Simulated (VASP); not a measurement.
# CdBr2 (R-3m) in VASP: further runs

Runs on CdBr2. Level: PBEsol. Tasks: single point.

All numbers are computed with VASP 6.6.1; they aren't measurements. Logs are shortened: lines on timing, memory, paths and dates and some standing lists are left out, and cuts for length are marked.

## (1) The cell of the first run

It takes space group R-3m (No. 166, trigonal). Conventional cell: a = 3.891 Å, b = 3.891 Å, c = 18.110 Å, α = 90.00°, β = 90.00°, γ = 120.00°. Within 3.6 Å of Cd (site symmetry -3m) lie 6 Br at 2.71 Å. Br (site symmetry 3m) has 3 Cd at 2.71 Å within 3.6 Å.

## (2) Single point, PBEsol (strain -0.015 along x and y, -0.030 along z)

The input, INCAR:

```
PREC = Accurate ; ENCUT = 520
EDIFF = 1E-6 ; ISMEAR = 0
SIGMA = 0.05 ; LREAL = F
LASPH = T ; NELM = 60
ALGO = Normal ; ISIF = 2
LWAVE = F ; LCHARG = F
GGA = PS ; NBANDS = 20
```

The input, KPOINTS:

```
Automatic mesh
0
Gamma
  6 6 6
```

The input, POSCAR:

```
CdBr2
1.0
    1.9453749264      1.1231627374      6.0366301000
   -1.9453749264      1.1231627374      6.0366301000
    0.0000000000     -2.2463254749      6.0366301000
Cd Br
1 2
Direct
    0.0000000000      0.0000000000      0.0000000000
    0.2500000000      0.2500000000      0.2500000000
    0.7500000000      0.7500000000      0.7500000000
```

Potentials or basis: VASP PAW PBE potentials, release 64 (Cd, Br).

Started as:

```console
$ cat potpaw_PBE.64/Cd/POTCAR potpaw_PBE.64/Br/POTCAR > POTCAR
$ mpirun -np 1 vasp_std > vasp.out
```

OUTCAR:

```text
PREC = Accurate
   ENCUT = 520
   EDIFF = 1E-6
   ISMEAR = 0
   LREAL = F
   LASPH = T
   NELM = 60
   ISIF = 2
   GGA = PS

 ion  position               nearest neighbor table
   1  0.000  0.000  0.000-   3 2.71   3 2.71   2 2.71   2 2.71   3 2.71   2 2.71
   2  0.250  0.250  0.250-   1 2.71   1 2.71   1 2.71
   3  0.750  0.750  0.750-   1 2.71   1 2.71   1 2.71

  LATTYP: Found a trigonal (rhomboedric) cell.
 ALAT       =     6.4410310590
 COS(alpha) =     0.8175575747

  Lattice vectors:

 A1 = (   1.9453749264,   1.1231627374,   6.0366301000)
 A2 = (  -1.9453749264,   1.1231627374,   6.0366301000)
 A3 = (   0.0000000000,  -2.2463254749,   6.0366301000)

Analysis of symmetry for initial positions (statically):
=====================================================================
 Subroutine PRICEL returns:
 Original cell was already a primitive cell.

 Routine SETGRP: Setting up the symmetry group for a
 trigonal (rhombohedral) supercell.

 Subroutine GETGRP returns: Found 12 space group operations
 (whereof 12 operations were pure point group operations)
 out of a pool of 12 trial point group operations.

The static configuration has the point symmetry D_3d.

Analysis of symmetry for dynamics (positions and initial velocities):
=====================================================================
 Subroutine PRICEL returns:
 Original cell was already a primitive cell.

 Routine SETGRP: Setting up the symmetry group for a
 trigonal (rhombohedral) supercell.

 Subroutine GETGRP returns: Found 12 space group operations
 (whereof 12 operations were pure point group operations)
 out of a pool of 12 trial point group operations.

The dynamic configuration has the point symmetry D_3d.

 Subroutine INISYM returns: Found 12 space group operations
 (whereof 12 operations are pure point group operations),
 and found     1 'primitive' translations

----------------------------------------------------------------------------------------

                                     Primitive cell

  volume of cell :      79.1392

  direct lattice vectors                    reciprocal lattice vectors
     1.945374926  1.123162737  6.036630100     0.257019865  0.148390488  0.055218446
    -1.945374926  1.123162737  6.036630100    -0.257019865  0.148390488  0.055218446
     0.000000000 -2.246325475  6.036630100     0.000000000 -0.296780976  0.055218446

  length of vectors
     6.441031059  6.441031059  6.441031059     0.301874186  0.301874186  0.301874186

  position of ions in fractional coordinates (direct lattice)
     0.000000000  0.000000000  0.000000000
     0.250000000  0.250000000  0.250000000
     0.750000000  0.750000000  0.750000000

  ion indices of the primitive-cell ions
   primitive index   ion index
                 1           1
                 2           2
                 3           3

----------------------------------------------------------------------------------------

 KPOINTS: Automatic mesh

Automatic generation of k-mesh.
 Grid dimensions read from file:
 generate k-points for:    6    6    6

 Generating k-lattice:

  Cartesian coordinates                     Fractional coordinates (reciprocal lattice)
     0.042836644  0.024731748  0.009203074     0.166666667  0.000000000  0.000000000
    -0.042836644  0.024731748  0.009203074     0.000000000  0.166666667  0.000000000
     0.000000000 -0.049463496  0.009203074     0.000000000  0.000000000  0.166666667

  Length of vectors
     0.050312364  0.050312364  0.050312364

  Shift w.r.t. Gamma in fractional coordinates (k-lattice)
     0.000000000  0.000000000  0.000000000

 Subroutine IBZKPT returns following result:
 ===========================================

 Found     32 irreducible k-points:

 Following reciprocal coordinates:
            Coordinates               Weight
  0.000000  0.000000  0.000000      1.000000
  0.166667 -0.000000  0.000000      6.000000
  0.333333 -0.000000  0.000000      6.000000
  0.500000  0.000000  0.000000      3.000000
  0.166667  0.166667  0.000000      6.000000
  0.333333  0.166667  0.000000     12.000000
[... 16 lines left out ...]
  0.500000  0.500000  0.166667      6.000000
 -0.333333  0.500000  0.166667     12.000000
 [... further k-points ...]
   k-points           NKPTS =     32   k-points in BZ     NKDIM =     32   number of bands    NBANDS=     20
   number of dos      NEDOS =    301   number of ions     NIONS =      3
   total plane-waves  NPLWV = 110592
   dimension x,y,z NGX =    48 NGY =   48 NGZ =   48
   dimension x,y,z NGXF=    96 NGYF=   96 NGZF=   96
   ions per type =               1   2
   NGX,Y,Z   is equivalent  to a cutoff of  12.39, 12.39, 12.39 a.u.
   NGXF,Y,Z  is equivalent  to a cutoff of  24.78, 24.78, 24.78 a.u.
 SYSTEM =  unknown system
   PREC   = accura    normal or accurate (medium, high low for compatibility)
   ISTART =      0    job   : 0-new  1-cont  2-samecut
   ICHARG =      2    charge: 1-file 2-atom 10-const
   ISPIN  =      1    spin polarized calculation?
   LNONCOLLINEAR =      F non collinear calculations
   LSORBIT =      F    spin-orbit coupling
   LASPH  =      T    aspherical Exc in radial PAW
   ENCUT  =  520.0 eV  38.22 Ry    6.18 a.u.  11.98 11.98 11.98*2*pi/ulx,y,z
   NELM   =     60;   NELMIN=  2; NELMDL= -5     # of ELM steps
   EDIFF  = 0.1E-05   stopping-criterion for ELM
   LREAL  =      F    real-space projection
   EDIFFG = 0.1E-04   stopping-criterion for IOM
   NSW    =      0    number of steps for IOM
   IBRION =     -1    ionic relax: 0-MD 1-quasi-New 2-CG
   NFREE  =      0    steps in history (QN), initial steepest desc. (CG)
   ISIF   =      2    stress and relaxation
   ISYM   =      2    0-nonsym 1-usesym 2-fastsym
   POTIM  = 0.5000    time-step for ionic-motion
   TEBEG  =    0.0;   TEEND  =   0.0 temperature during run
   PSTRESS=    0.0 pullay stress
   NELECT =      26.0000    total number of electrons
   NUPDOWN=      -1.0000    fix difference up-down
   EMIN   =  10.00;   EMAX   =-10.00  energy-range for DOS
   EFERMI =   0.00;   METHOD = LEGACY
   ISMEAR =     0;   SIGMA  =   0.05  broadening in eV -4-tet -1-fermi 0-gaus
   EFERMI_NEDOS =   21; number of points for ismear=-14 and -15
   IALGO  =     38    algorithm
   IMIX   =      4    mixing-type and parameters
     AMIX     =   0.40;   BMIX     =  1.00
     AMIX_MAG =   1.60;   BMIX_MAG =  1.00
  volume/ion in A,a.u.               =      26.38       178.02
  Fermi-wavevector in a.u.,A,eV,Ry     =   1.129628  2.134687 17.361834  1.276059
  Thomas-Fermi vector in A             =   2.266322
   LORBIT       =      0    0 simple, 1 ext, 2 COOP (PROOUT), +10 PAW based schemes
   GGA     = PS    functional components
   LHFCALC =     F    Hartree Fock is set to
   AEXX    =    0.0000 exact exchange contribution
   IVDW    =     0    specifies the selected vdW correction
   LEPSILON=     F    determine dielectric tensor
   LRPA    =     F    only Hartree local field effects (RPA)
 non-spin polarized calculation
 Gauss-broadening in eV      SIGMA  =   0.05
  energy-cutoff  :      520.00
  volume of cell :       79.14
 maximum number of plane-waves:      2152
   NGX = 23   NGY = 23   NGZ = 23

 number of electron      25.9999998 magnetization

 Free energy of the ion-electron system (eV)
  ---------------------------------------------------
  ext. energy  EPLUGINS =         0.00000000
  ---------------------------------------------------
  free energy    TOTEN  =        -7.36137513 eV

  energy without entropy =       -7.36137513  energy(sigma->0) =       -7.36137513

 E-fermi :   0.8092     XC(G=0):  -9.3457

 val. band max:        0.5324711042   @ k =  -0.1667   0.1667   0.0000
 cond. band min:       3.4044262462   @ k =   0.0000   0.0000   0.0000
 fundamental gap:      2.8719551420
 Fermi energy:         0.8091557273

 k-point     1 :       0.0000    0.0000    0.0000
  band No.  band energies     occupation
      1     -13.8086      2.00000
      2     -12.9894      2.00000
      3      -6.6987      2.00000
      4      -6.6987      2.00000
      5      -6.5508      2.00000
      6      -6.2904      2.00000
[... 12 lines left out ...]
     19      11.1067      0.00000
     20      11.1067      0.00000

 k-point     2 :       0.1667   -0.0000    0.0000
  band No.  band energies     occupation
      1     -13.6671      2.00000
      2     -12.9888      2.00000
      3      -6.6550      2.00000
      4      -6.6243      2.00000
      5      -6.4688      2.00000
      6      -6.3150      2.00000
[... 12 lines left out ...]
     19      11.2704      0.00000
     20      11.4703      0.00000

 k-point     3 :       0.3333   -0.0000    0.0000
  band No.  band energies     occupation
      1     -13.3489      2.00000
      2     -12.9971      2.00000
      3      -6.6106      2.00000
      4      -6.5367      2.00000
      5      -6.3589      2.00000
      6      -6.2552      2.00000
[... 12 lines left out ...]
     19       9.9821      0.00000
     20      11.1646      0.00000

 k-point     4 :       0.5000    0.0000    0.0000
  band No.  band energies     occupation
      1     -13.1406      2.00000
      2     -13.0346      2.00000
      3      -6.6110      2.00000
      4      -6.5502      2.00000
      5      -6.3590      2.00000
      6      -6.1677      2.00000
[... 12 lines left out ...]
     19      10.5243      0.00000
     20      11.4027      0.00000

 k-point     5 :       0.1667    0.1667    0.0000
  band No.  band energies     occupation
      1     -13.6549      2.00000
      2     -13.0045      2.00000
      3      -6.6545      2.00000
      4      -6.6161      2.00000
      5      -6.4720      2.00000
      6      -6.3146      2.00000
[... 12 lines left out ...]
     19      11.1846      0.00000
     20      11.3624      0.00000

 k-point     6 :       0.3333    0.1667    0.0000
  band No.  band energies     occupation
      1     -13.4174      2.00000
      2     -13.0124      2.00000
      3      -6.6132      2.00000
      4      -6.5040      2.00000
      5      -6.3794      2.00000
      6      -6.3233      2.00000
[... 12 lines left out ...]
     19      10.3878      0.00000
     20      10.9861      0.00000

 k-point     7 :       0.5000    0.1667   -0.0000
  band No.  band energies     occupation
      1     -13.1513      2.00000
      2     -13.0249      2.00000
      3      -6.5677      2.00000
      4      -6.4753      2.00000
      5      -6.3453      2.00000
      6      -6.2408      2.00000
[... 12 lines left out ...]
     19      10.3262      0.00000
     20      11.3527      0.00000
[... 277 lines left out ...]
 k-point    20 :       0.5000    0.3333    0.1667
  band No.  band energies     occupation
      1     -13.3480      2.00000
      2     -13.0884      2.00000
      3      -6.6061      2.00000
      4      -6.5277      2.00000
      5      -6.3688      2.00000
      6      -6.3328      2.00000
[... 12 lines left out ...]
     19       9.8593      0.00000
     20      11.4139      0.00000

 k-point    21 :      -0.3333    0.3333    0.1667
  band No.  band energies     occupation
      1     -13.1167      2.00000
      2     -13.0582      2.00000
      3      -6.5601      2.00000
      4      -6.4794      2.00000
      5      -6.3372      2.00000
      6      -6.2474      2.00000
[... 12 lines left out ...]
     19      10.5364      0.00000
     20      11.7184      0.00000

 k-point    22 :      -0.1667    0.3333    0.1667
  band No.  band energies     occupation
      1     -13.1637      2.00000
      2     -13.0122      2.00000
      3      -6.5728      2.00000
      4      -6.4727      2.00000
      5      -6.3116      2.00000
      6      -6.2369      2.00000
[... 12 lines left out ...]
     19      10.5290      0.00000
     20      11.3495      0.00000

 k-point    23 :       0.5000    0.5000    0.1667
  band No.  band energies     occupation
      1     -13.2463      2.00000
      2     -13.1048      2.00000
      3      -6.6043      2.00000
      4      -6.5337      2.00000
      5      -6.3342      2.00000
      6      -6.2863      2.00000
[... 12 lines left out ...]
     19      10.2929      0.00000
     20      11.5705      0.00000

 k-point    24 :      -0.3333    0.5000    0.1667
  band No.  band energies     occupation
      1     -13.0997      2.00000
      2     -13.0745      2.00000
      3      -6.5593      2.00000
      4      -6.4801      2.00000
      5      -6.3121      2.00000
      6      -6.2529      2.00000
[... 12 lines left out ...]
     19      10.7258      0.00000
     20      12.0844      0.00000

 [... further k-points ...]
[... 5 lines left out ...]
  --------------------------------------------------------------------------------------
  -------------------------------------------------------------------------------------
  Total        2.0871132      2.0871132      2.1585064      0.0000000     -0.0000000      0.0000000
  in kB       42.2537026     42.2537026     43.6990604      0.0000000     -0.0000000      0.0000000
  external PRESSURE =      42.7354885 kB  Pullay stress =       0.0000000 kB

 VOLUME and BASIS-vectors are now :
 -----------------------------------------------------------------------------
  energy-cutoff  :      520.00
  volume of cell :       79.14
      direct lattice vectors                 reciprocal lattice vectors
     1.945374926  1.123162737  6.036630100     0.257019865  0.148390488  0.055218446
    -1.945374926  1.123162737  6.036630100    -0.257019865  0.148390488  0.055218446
     0.000000000 -2.246325475  6.036630100     0.000000000 -0.296780976  0.055218446

 POSITION                                       TOTAL-FORCE (eV/Angst)
 -----------------------------------------------------------------------------------
      0.00000      0.00000      0.00000         0.000000     -0.000000      0.000000
      0.00000     -0.00000      4.52747         0.000000      0.000000     -0.486533
      0.00000     -0.00000     13.58242         0.000000     -0.000000      0.486533
 -----------------------------------------------------------------------------------
    total drift:                               -0.000000      0.000000      0.000000

  FREE ENERGIE OF THE ION-ELECTRON SYSTEM (eV)
  ---------------------------------------------------
  free  energy   TOTEN  =        -7.3613751317 eV

  energy  without entropy=       -7.3613751317  energy(sigma->0) =       -7.36137513
```

It took 50 s on 1 thread of Intel Xeon Platinum 8559C (Emerald Rapids), shared host; peak memory 0.33 GiB.

What came out:

- Free energy: -7.3614 eV
- Pressure: 4.3 GPa
- Largest force: 0.487 eV/Å
- Band gap on the k mesh: 2.87 eV (least direct gap 3.10 eV)

Forces in eV/Å, atoms in the order of the input:
```
Cd   0.000  0.000  0.000
Br   0.000  0.000 -0.487
Br   0.000  0.000  0.487
```

Stress tensor (GPa, compression positive):
```
4.23 0.00 0.00
0.00 4.23 0.00
0.00 0.00 4.37
```

Caveat: the cell differs from its parent crystal (strain -0.015 along x and y, -0.030 along z); the cell stands under pressure; the PAW data sets were made with another functional, which shifts forces and pressure a little. A k mesh can miss the band edges.

## (3) Single point, PBEsol (strain -0.030 along x and y, +0.015 along z)

The input, INCAR:

```
ALGO = Normal
EDIFF = 1E-6
ENCUT = 520
GGA = PS
ISIF = 2
ISMEAR = 0
LASPH = T
LCHARG = F
LREAL = F
LWAVE = F
NBANDS = 20
NELM = 100
PREC = Accurate
SIGMA = 0.05
```

The input, KPOINTS:

```
k-points
0
Gamma
  6 6 6
```

The input, POSCAR:

```
CdBr2
1.0
    1.9157499276      1.1060587364      6.3166799500
   -1.9157499276      1.1060587364      6.3166799500
    0.0000000000     -2.2121174728      6.3166799500
Cd Br
1 2
Direct
    0.0000000000      0.0000000000      0.0000000000
    0.2500000000      0.2500000000      0.2500000000
    0.7500000000      0.7500000000      0.7500000000
```

Potentials or basis: VASP PAW PBE potentials, release 64 (Cd, Br).

Started as:

```console
$ cat potpaw_PBE.64/Cd/POTCAR potpaw_PBE.64/Br/POTCAR > POTCAR
$ mpirun -np 1 vasp_std > vasp.out
```

It took 71 s on 1 thread of Intel Xeon Platinum 8559C (Emerald Rapids), shared host; peak memory 0.35 GiB.

Results (log left out):

```
Free energy            : -7.3771 eV
Pressure               : 3.5 GPa
Largest force          : 0.281 eV/Å
Band gap on the k mesh : 2.88 eV (least direct gap 3.01 eV)
```

Forces on the atoms (eV/Å):
```
Cd   0.000  0.000  0.000
Br   0.000  0.000 -0.281
Br   0.000  0.000  0.281
```

Stress tensor (GPa, compression positive):
```
4.02 0.00 0.00
0.00 4.02 0.00
0.00 0.00 2.58
```

Levels at points of the mesh, in eV from the valence-band top:
```
           k point  band 9  band 10  band 11  band 12  band 13  band 14  band 15  band 16  band 17  band 18
(0.00, 0.00, 0.00)   -0.51    -0.51    -0.48    -0.12    -0.12     2.88     5.23     8.13     8.13    10.29
(0.50, 0.00, 0.00)   -3.30    -2.04    -1.52    -0.99    -0.44     4.11     6.23     7.75     8.36     9.04
(0.50, 0.50, 0.00)   -3.56    -1.72    -1.70    -0.15    -0.15     3.31     5.36     7.35     8.30     8.38
(0.50, 0.50, 0.50)   -1.90    -0.64    -0.64     0.00     0.00     4.31     5.27     8.38     8.38     9.52
```

Caveat: the cell differs from its parent crystal (strain -0.030 along x and y, +0.015 along z); the cell stands under pressure; the PAW data sets were made with another functional, which shifts forces and pressure a little.

## (4) Single point, PBEsol (strain -0.015 along x and y, -0.015 along z)

The input, INCAR:

```
SYSTEM = CdBr2
ALGO = Normal
EDIFF = 1E-6
ENCUT = 520
GGA = PS
ISIF = 2
ISMEAR = 0
LASPH = .True.
LCHARG = .False.
LREAL = .False.
LWAVE = .False.
NBANDS = 20
NELM = 80
PREC = Accurate
SIGMA = 0.05
```

The input, KPOINTS:

```
k-points
0
Gamma
  6 6 6
  0 0 0
```

The input, POSCAR:

```
CdBr2
1.0
    1.9453749264      1.1231627374      6.1299800500
   -1.9453749264      1.1231627374      6.1299800500
    0.0000000000     -2.2463254749      6.1299800500
Cd Br
1 2
Direct
    0.0000000000      0.0000000000      0.0000000000
    0.2500000000      0.2500000000      0.2500000000
    0.7500000000      0.7500000000      0.7500000000
```

Started as:

```console
$ cat potpaw_PBE.64/Cd/POTCAR potpaw_PBE.64/Br/POTCAR > POTCAR
$ mpirun -np 1 vasp_std > vasp.out
```

Run time: 67 s. Hardware: 1 thread of Intel Xeon Platinum 8559C (Emerald Rapids), shared host; peak memory 0.35 GiB.

It converged, with:

| Property | Result |
| --- | --- |
| Free energy | -7.3904 eV |
| Pressure | 3.4 GPa |
| Largest force | 0.349 eV/Å |
| Band gap on the k mesh | 2.87 eV (least direct gap 3.06 eV) |

Forces on the atoms (eV/Å):
```
Cd   0.000  0.000  0.000
Br   0.000  0.000 -0.349
Br   0.000  0.000  0.349
```

Stress tensor (GPa, compression positive):
```
3.43 0.00 0.00
0.00 3.43 0.00
0.00 0.00 3.25
```

Levels at points of the mesh, in eV from the valence-band top:
| k point | band 11 | band 12 | band 13 | band 14 | band 15 | band 16 |
| --- | --- | --- | --- | --- | --- | --- |
| (0.00, 0.00, 0.00) | -0.25 | -0.19 | -0.19 | 2.87 | 5.11 | 7.91 |
| (0.50, 0.00, 0.00) | -1.58 | -0.95 | -0.45 | 4.19 | 6.28 | 8.11 |
| (0.50, 0.50, 0.00) | -1.51 | -0.11 | -0.04 | 3.37 | 5.47 | 7.41 |
| (0.50, 0.50, 0.50) | -0.72 | -0.04 | -0.04 | 4.32 | 5.22 | 8.21 |

Caveat: the cell differs from its parent crystal (strain -0.015 along x and y, -0.015 along z); the cell stands under pressure; the PAW data sets were made with another functional, which shifts forces and pressure a little.

## (5) Summary

| cell | gap on the mesh (eV) | pressure (GPa) | largest force (eV/Å) |
| --- | --- | --- | --- |
| a = 6.441 Å, angles 35.2°, 3 atoms | 2.87 | 4.3 | 0.49 |
| a = 6.693 Å, angles 33.3°, 3 atoms | 2.88 | 3.5 | 0.28 |
| a = 6.529 Å, angles 34.7°, 3 atoms | 2.87 | 3.4 | 0.35 |

Alike in all rows: task single point; level PBEsol; potentials or basis VASP PAW PBE potentials, release 64 (Cd, Br); no spin polarisation; k mesh 6 × 6 × 6; cutoff (eV) 520; smearing gaussian 0.05 eV.

Caveats: the cell stands under pressure; the PAW data sets were made with another functional, which shifts forces and pressure a little.

Absolute energies hang on the potentials; compare differences alone.
